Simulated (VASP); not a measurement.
# YAu (Pm-3m) in VASP: further runs, part 2 of 2

VASP 6.6.1. Earlier steps stand in the parts before.

### Step 3. Relaxation of the atoms, r2SCAN

This run uses another cell than the first one, of 22.60 Å³/atom.

The input, POSCAR:

```
YAu
1.0
    3.5622238800      0.0000000000      0.0000000000
    0.0000000000      3.5622238800      0.0000000000
    0.0000000000      0.0000000000      3.5622238800
Y Au
1 1
Direct
    0.5000000000      0.5000000000      0.5000000000
    0.0000000000      0.0000000000      0.0000000000
```

The input, INCAR.step1:

```
PREC = Accurate ; ENCUT = 520
ISMEAR = -1 ; SIGMA = 0.1
LREAL = F ; LASPH = T
NELM = 80 ; GGA = PE
ALGO = Normal ; EDIFF = 1E-4
LWAVE = T ; LCHARG = F
```

The input, INCAR.step2:

```
PREC = Accurate ; ENCUT = 520
EDIFF = 1E-7 ; ISMEAR = -1
SIGMA = 0.1 ; LREAL = F
LASPH = T ; NELM = 80
ALGO = Normal ; ISIF = 2
LWAVE = F ; LCHARG = F
METAGGA = R2SCAN ; LMIXTAU = T
IBRION = 2 ; NSW = 50
EDIFFG = -0.01 ; ISTART = 1
```

The input, KPOINTS:

```
Automatic mesh
0
Gamma
  9 9 9
```

Potentials or basis: VASP PAW PBE potentials, release 64 (Y_sv, Au).

The run is started by

```
> cat potpaw_PBE.64/Y_sv/POTCAR potpaw_PBE.64/Au/POTCAR > POTCAR
> cp INCAR.step1 INCAR
> mpirun -np 1 vasp_std > vasp.out
> cp INCAR.step2 INCAR
> mpirun -np 1 vasp_std > vasp.out
```

OUTCAR:

```text
PREC = Accurate
   ENCUT = 520
   EDIFF = 1E-7
   ISMEAR = -1
   LREAL = F
   LASPH = T
   NELM = 80
   ISIF = 2
   METAGGA = R2SCAN
   IBRION = 2
   NSW = 50
   EDIFFG = -0.01
   ISTART = 1

 ion  position               nearest neighbor table
   1  0.500  0.500  0.500-   2 3.08   2 3.08   2 3.08   2 3.08   2 3.08   2 3.08   2 3.08   2 3.08

   2  0.000  0.000  0.000-   1 3.08   1 3.08   1 3.08   1 3.08   1 3.08   1 3.08   1 3.08   1 3.08

  LATTYP: Found a simple cubic cell.
 ALAT       =     3.5622238800

  Lattice vectors:

 A1 = (   3.5622238800,   0.0000000000,   0.0000000000)
 A2 = (   0.0000000000,   3.5622238800,   0.0000000000)
 A3 = (   0.0000000000,   0.0000000000,   3.5622238800)

Analysis of symmetry for initial positions (statically):
=====================================================================
 Subroutine PRICEL returns:
 Original cell was already a primitive cell.

 Routine SETGRP: Setting up the symmetry group for a
 simple cubic supercell.

 Subroutine GETGRP returns: Found 48 space group operations
 (whereof 48 operations were pure point group operations)
 out of a pool of 48 trial point group operations.

The static configuration has the point symmetry O_h .

Analysis of symmetry for dynamics (positions and initial velocities):
=====================================================================
 Subroutine PRICEL returns:
 Original cell was already a primitive cell.

 Routine SETGRP: Setting up the symmetry group for a
 simple cubic supercell.

 Subroutine GETGRP returns: Found 48 space group operations
 (whereof 48 operations were pure point group operations)
 out of a pool of 48 trial point group operations.

The dynamic configuration has the point symmetry O_h .

 Subroutine INISYM returns: Found 48 space group operations
 (whereof 48 operations are pure point group operations),
 and found     1 'primitive' translations

----------------------------------------------------------------------------------------

[... 123 lines left out ...]
 conjugate gradient relaxation of ions
 non-spin polarized calculation
  energy-cutoff  :      520.00
  volume of cell :       45.20
 maximum number of plane-waves:      1237
 NGX is ok and might be reduce to    28
   NGX = 13   NGY = 13   NGZ = 13

 number of electron      22.0000001 magnetization

 Free energy of the ion-electron system (eV)
  ---------------------------------------------------
  ext. energy  EPLUGINS =         0.00000000
  ---------------------------------------------------
  free energy    TOTEN  =       -72.77602782 eV

  energy without entropy =      -72.73870028  energy(sigma->0) =      -72.75736405

 E-fermi :   6.3272     XC(G=0): -11.8520

 val. band max:        6.2845600888   @ k =   0.4444   0.4444   0.0000
 cond. band min:       6.3808605159   @ k =   0.3333   0.3333   0.2222
 fundamental gap:      0.0963004271
 Fermi energy:         6.3271803177

 k-point     1 :       0.0000    0.0000    0.0000
  band No.  band energies     occupation
      1     -38.2875      2.00000
      2     -17.4744      2.00000
      3     -17.4744      2.00000
      4     -17.4744      2.00000
      5      -1.5980      2.00000
      6       0.3501      2.00000
      7       0.3501      2.00000
      8       1.6379      2.00000
      9       1.6379      2.00000
     10       1.6379      2.00000
     11       7.5169      0.00001
     12       7.5169      0.00001
     13      11.1001      0.00000
     14      11.1001      0.00000
[... 401 lines left out ...]
      2     -17.7668      2.00000
      3     -17.6844      2.00000
      4     -17.4616      2.00000
      5       0.4157      2.00000
      6       0.6239      2.00000
      7       1.1468      2.00000
      8       1.2180      2.00000
      9       1.8879      2.00000
     10       2.9410      2.00000
     11       5.4543      1.99968
     12       6.8008      0.01740
     13       8.2187      0.00000
     14       9.9067      0.00000
     15      10.3507      0.00000

 [... further k-points ...]

------------------------ aborting loop because EDIFF is reached ----------------------------------------

  FORCE on cell =-STRESS in cart. coord.  units (eV):
  Direction    XX          YY          ZZ          XY          YZ          ZX
  --------------------------------------------------------------------------------------
  -------------------------------------------------------------------------------------
  Total        0.5501807      0.5501807      0.5501807      0.0000000      0.0000000      0.0000000
  in kB       19.5007939     19.5007939     19.5007939      0.0000000      0.0000000      0.0000000
  external PRESSURE =      19.5007939 kB  Pullay stress =       0.0000000 kB

 VOLUME and BASIS-vectors are now :
 -----------------------------------------------------------------------------
  energy-cutoff  :      520.00
  volume of cell :       45.20
      direct lattice vectors                 reciprocal lattice vectors
     3.562223880  0.000000000  0.000000000     0.280723513  0.000000000  0.000000000
     0.000000000  3.562223880  0.000000000     0.000000000  0.280723513  0.000000000
     0.000000000  0.000000000  3.562223880     0.000000000  0.000000000  0.280723513

 POSITION                                       TOTAL-FORCE (eV/Angst)
 -----------------------------------------------------------------------------------
      1.78111      1.78111      1.78111         0.000000      0.000000      0.000000
      0.00000      0.00000      0.00000         0.000000      0.000000      0.000000
 -----------------------------------------------------------------------------------
    total drift:                               -0.000000      0.000000      0.000000

  FREE ENERGIE OF THE ION-ELECTRON SYSTEM (eV)
  ---------------------------------------------------
  free  energy   TOTEN  =       -72.7760278157 eV

  energy  without entropy=      -72.7387002822  energy(sigma->0) =      -72.75736405

 reached required accuracy - stopping structural energy minimisation
```

OSZICAR.step1:

```text
N       E                     dE             d eps       ncg     rms          rms(c)
DAV:   1     0.104715406302E+03    0.10472E+03   -0.11482E+04  1082   0.141E+03
DAV:   2    -0.795802604477E+01   -0.11267E+03   -0.11032E+03  1376   0.298E+02
DAV:   3    -0.120345658627E+02   -0.40765E+01   -0.40587E+01  1519   0.454E+01
DAV:   4    -0.121855195417E+02   -0.15095E+00   -0.15090E+00  1278   0.663E+00
DAV:   5    -0.121890908185E+02   -0.35713E-02   -0.35712E-02  1508   0.903E-01    0.331E+01
DAV:   6    -0.115445122967E+02    0.64458E+00   -0.19866E+00  1050   0.116E+01    0.180E+01
DAV:   7    -0.114195580489E+02    0.12495E+00   -0.55758E-01  1397   0.456E+00    0.678E+00
DAV:   8    -0.114205885570E+02   -0.10305E-02   -0.10438E-01  1241   0.254E+00    0.987E-01
DAV:   9    -0.114156925616E+02    0.48960E-02   -0.33307E-02  1155   0.135E+00    0.338E-01
DAV:  10    -0.114155645600E+02    0.12800E-03   -0.13197E-03  1177   0.269E-01    0.835E-02
DAV:  11    -0.114155885216E+02   -0.23962E-04   -0.64277E-05   707   0.796E-02
   1 F= -.11415589E+02 E0= -.11394911E+02  d E =-.413545E-01
```

Wall time 54 s (1 thread of Intel Xeon Platinum 8488C (Sapphire Rapids), shared host); peak memory 0.2 GiB.

Results:

```
Free energy             : -72.7760 eV
Pressure after relaxing : 2.0 GPa
Band gap on the k mesh  : zero (bands 11 and 12 overlap by 2.81 eV)
```

Final structure:
```
CELL_PARAMETERS angstrom
3.56222 0.00000 0.00000
0.00000 3.56222 0.00000
0.00000 0.00000 3.56222
ATOMIC_POSITIONS crystal
Y 0.50000 0.50000 0.50000
Au 0.00000 0.00000 0.00000
```

Levels at points of the mesh, in eV from the Fermi level:
```csv
k point,band 8,band 9,band 10,band 11,band 12,band 13,band 14,band 15
"(0.00, 0.00, 0.00)",-4.69,-4.69,-4.69,1.19,1.19,4.77,4.77,4.77
```

Caveat: the relaxation stopped at its first step, so nothing moved; the PAW data sets were made with another functional, which shifts forces and pressure a little; spin-orbit coupling is left out, which moves the levels of the heavy elements.

### Step 4. Relaxation of the atoms, r2SCAN

This run uses another cell than the first one, of 23.06 Å³/atom.

The input, POSCAR:

```
YAu
1.0
    3.5862936900      0.0000000000      0.0000000000
    0.0000000000      3.5862936900      0.0000000000
    0.0000000000      0.0000000000      3.5862936900
Y Au
1 1
Direct
    0.5000000000      0.5000000000      0.5000000000
    0.0000000000      0.0000000000      0.0000000000
```

The input, INCAR.step1:

```
SYSTEM = YAu
  PREC = Accurate
  ENCUT = 520
  ISMEAR = -1
  SIGMA = 0.1
  LREAL = .False.
  LASPH = .True.
  NELM = 80
  GGA = PE
  ALGO = Normal
  EDIFF = 1E-4
  LWAVE = .True.
  LCHARG = .False.
```

The input, INCAR.step2:

```
SYSTEM = YAu
  PREC = Accurate
  ENCUT = 520
  EDIFF = 1E-7
  ISMEAR = -1
  SIGMA = 0.1
  LREAL = .False.
  LASPH = .True.
  NELM = 80
  ALGO = Normal
  ISIF = 2
  LWAVE = .False.
  LCHARG = .False.
  METAGGA = R2SCAN
  LMIXTAU = .True.
  IBRION = 2
  NSW = 50
  EDIFFG = -0.01
  ISTART = 1
```

The input, KPOINTS:

```
regular mesh
0
Gamma
  9 9 9
  0 0 0
```

The run is started by

```
> cat potpaw_PBE.64/Y_sv/POTCAR potpaw_PBE.64/Au/POTCAR > POTCAR
> cp INCAR.step1 INCAR
> mpirun -np 1 vasp_std > vasp.out
> cp INCAR.step2 INCAR
> mpirun -np 1 vasp_std > vasp.out
```

It took 62 s on 1 thread of Intel Xeon Platinum 8559C (Emerald Rapids), shared host; peak memory 0.19 GiB.

It converged, with:

| Property | Result |
| --- | --- |
| Free energy | -72.7817 eV |
| Pressure after relaxing | 0.0 GPa |
| Band gap on the k mesh | zero (bands 11 and 12 overlap by 2.73 eV) |

Final structure:
```xyz
2
Lattice="3.5863 0.0000 0.0000 0.0000 3.5863 0.0000 0.0000 0.0000 3.5863" Properties=species:S:1:pos:R:3 pbc="T T T"
Y     1.7931    1.7931    1.7931
Au    0.0000    0.0000    0.0000
```

Levels at points of the mesh, in eV from the Fermi level:
```
           k point  band 8  band 9  band 10  band 11  band 12  band 13  band 14  band 15
(0.00, 0.00, 0.00)   -4.63   -4.63    -4.63     1.17     1.17     4.68     4.68     4.68
```

Caveat: the relaxation stopped at its first step, so nothing moved; the PAW data sets were made with another functional, which shifts forces and pressure a little; spin-orbit coupling is left out, which moves the levels of the heavy elements.

### Step 5. Relaxation of the atoms, r2SCAN

This run uses another cell than the first one, of 23.52 Å³/atom.

The input, POSCAR:

```
YAu
1.0
    3.6100446700      0.0000000000      0.0000000000
    0.0000000000      3.6100446700      0.0000000000
    0.0000000000      0.0000000000      3.6100446700
Y Au
1 1
Direct
    0.5000000000      0.5000000000      0.5000000000
    0.0000000000      0.0000000000      0.0000000000
```

The input, INCAR.step1:

```
PREC = Accurate ; ENCUT = 520
ISMEAR = -1 ; SIGMA = 0.1
LREAL = False ; LASPH = True
NELM = 100 ; GGA = PE
ALGO = Normal ; EDIFF = 1E-4
LWAVE = True ; LCHARG = False
```

The input, INCAR.step2:

```
PREC = Accurate ; ENCUT = 520
EDIFF = 1E-6 ; ISMEAR = -1
SIGMA = 0.1 ; LREAL = False
LASPH = True ; NELM = 100
ALGO = Normal ; ISIF = 2
LWAVE = False ; LCHARG = False
METAGGA = R2SCAN ; LMIXTAU = True
IBRION = 2 ; NSW = 50
EDIFFG = -0.01 ; ISTART = 1
```

The input, KPOINTS:

```
regular mesh
0
Gamma
  9 9 9
```

The run is started by

```
> cat potpaw_PBE.64/Y_sv/POTCAR potpaw_PBE.64/Au/POTCAR > POTCAR
> cp INCAR.step1 INCAR
> mpirun -np 1 vasp_std > vasp.out
> cp INCAR.step2 INCAR
> mpirun -np 1 vasp_std > vasp.out
```

It took 59 s on 1 thread of Intel Xeon Platinum 8559C (Emerald Rapids), shared host; peak memory 0.2 GiB.

It converged, with:

```yaml
Free_energy: -72.7765 eV
Pressure_after_relaxing: -1.8 GPa
Band_gap_on_the_k_mesh: zero (bands 11 and 12 overlap by 2.66 eV)
```

Final structure:
```
Y Au
1.0
     3.61004    0.00000    0.00000
     0.00000    3.61004    0.00000
     0.00000    0.00000    3.61004
Y Au
1 1
Direct
  0.50000 0.50000 0.50000
  0.00000 0.00000 0.00000
```

Levels at points of the mesh, in eV from the Fermi level:
```csv
k point,band 8,band 9,band 10,band 11,band 12,band 13,band 14,band 15
"(0.00, 0.00, 0.00)",-4.57,-4.57,-4.57,1.15,1.15,4.58,4.58,4.58
```

Caveat: the relaxation stopped at its first step, so nothing moved; the PAW data sets were made with another functional, which shifts forces and pressure a little; spin-orbit coupling is left out, which moves the levels of the heavy elements.

### Step 6. Summary

```csv
cell,gap on the mesh (eV),pressure (GPa)
"atoms relaxed from a = 3.538 Å, 2 atoms",none,4.2
"atoms relaxed from a = 3.562 Å, 2 atoms",none,2.0
"atoms relaxed from a = 3.586 Å, 2 atoms",none,0.0
"atoms relaxed from a = 3.610 Å, 2 atoms",none,-1.8
```

Alike in all rows: task relaxation of the atoms; level r2SCAN; potentials or basis VASP PAW PBE potentials, release 64 (Y_sv, Au); no spin polarisation; k mesh 9 × 9 × 9; cutoff (eV) 520; smearing fermi-dirac 0.1 eV.

Caveats: the relaxation stopped at its first step, so nothing moved; the PAW data sets were made with another functional, which shifts forces and pressure a little; spin-orbit coupling is left out, which moves the levels of the heavy elements.

Total energies depend on the potentials used, so only differences within one code and one set of settings carry meaning.

The gap in the log of VASP goes by the Fermi energy; the results here count the filled bands.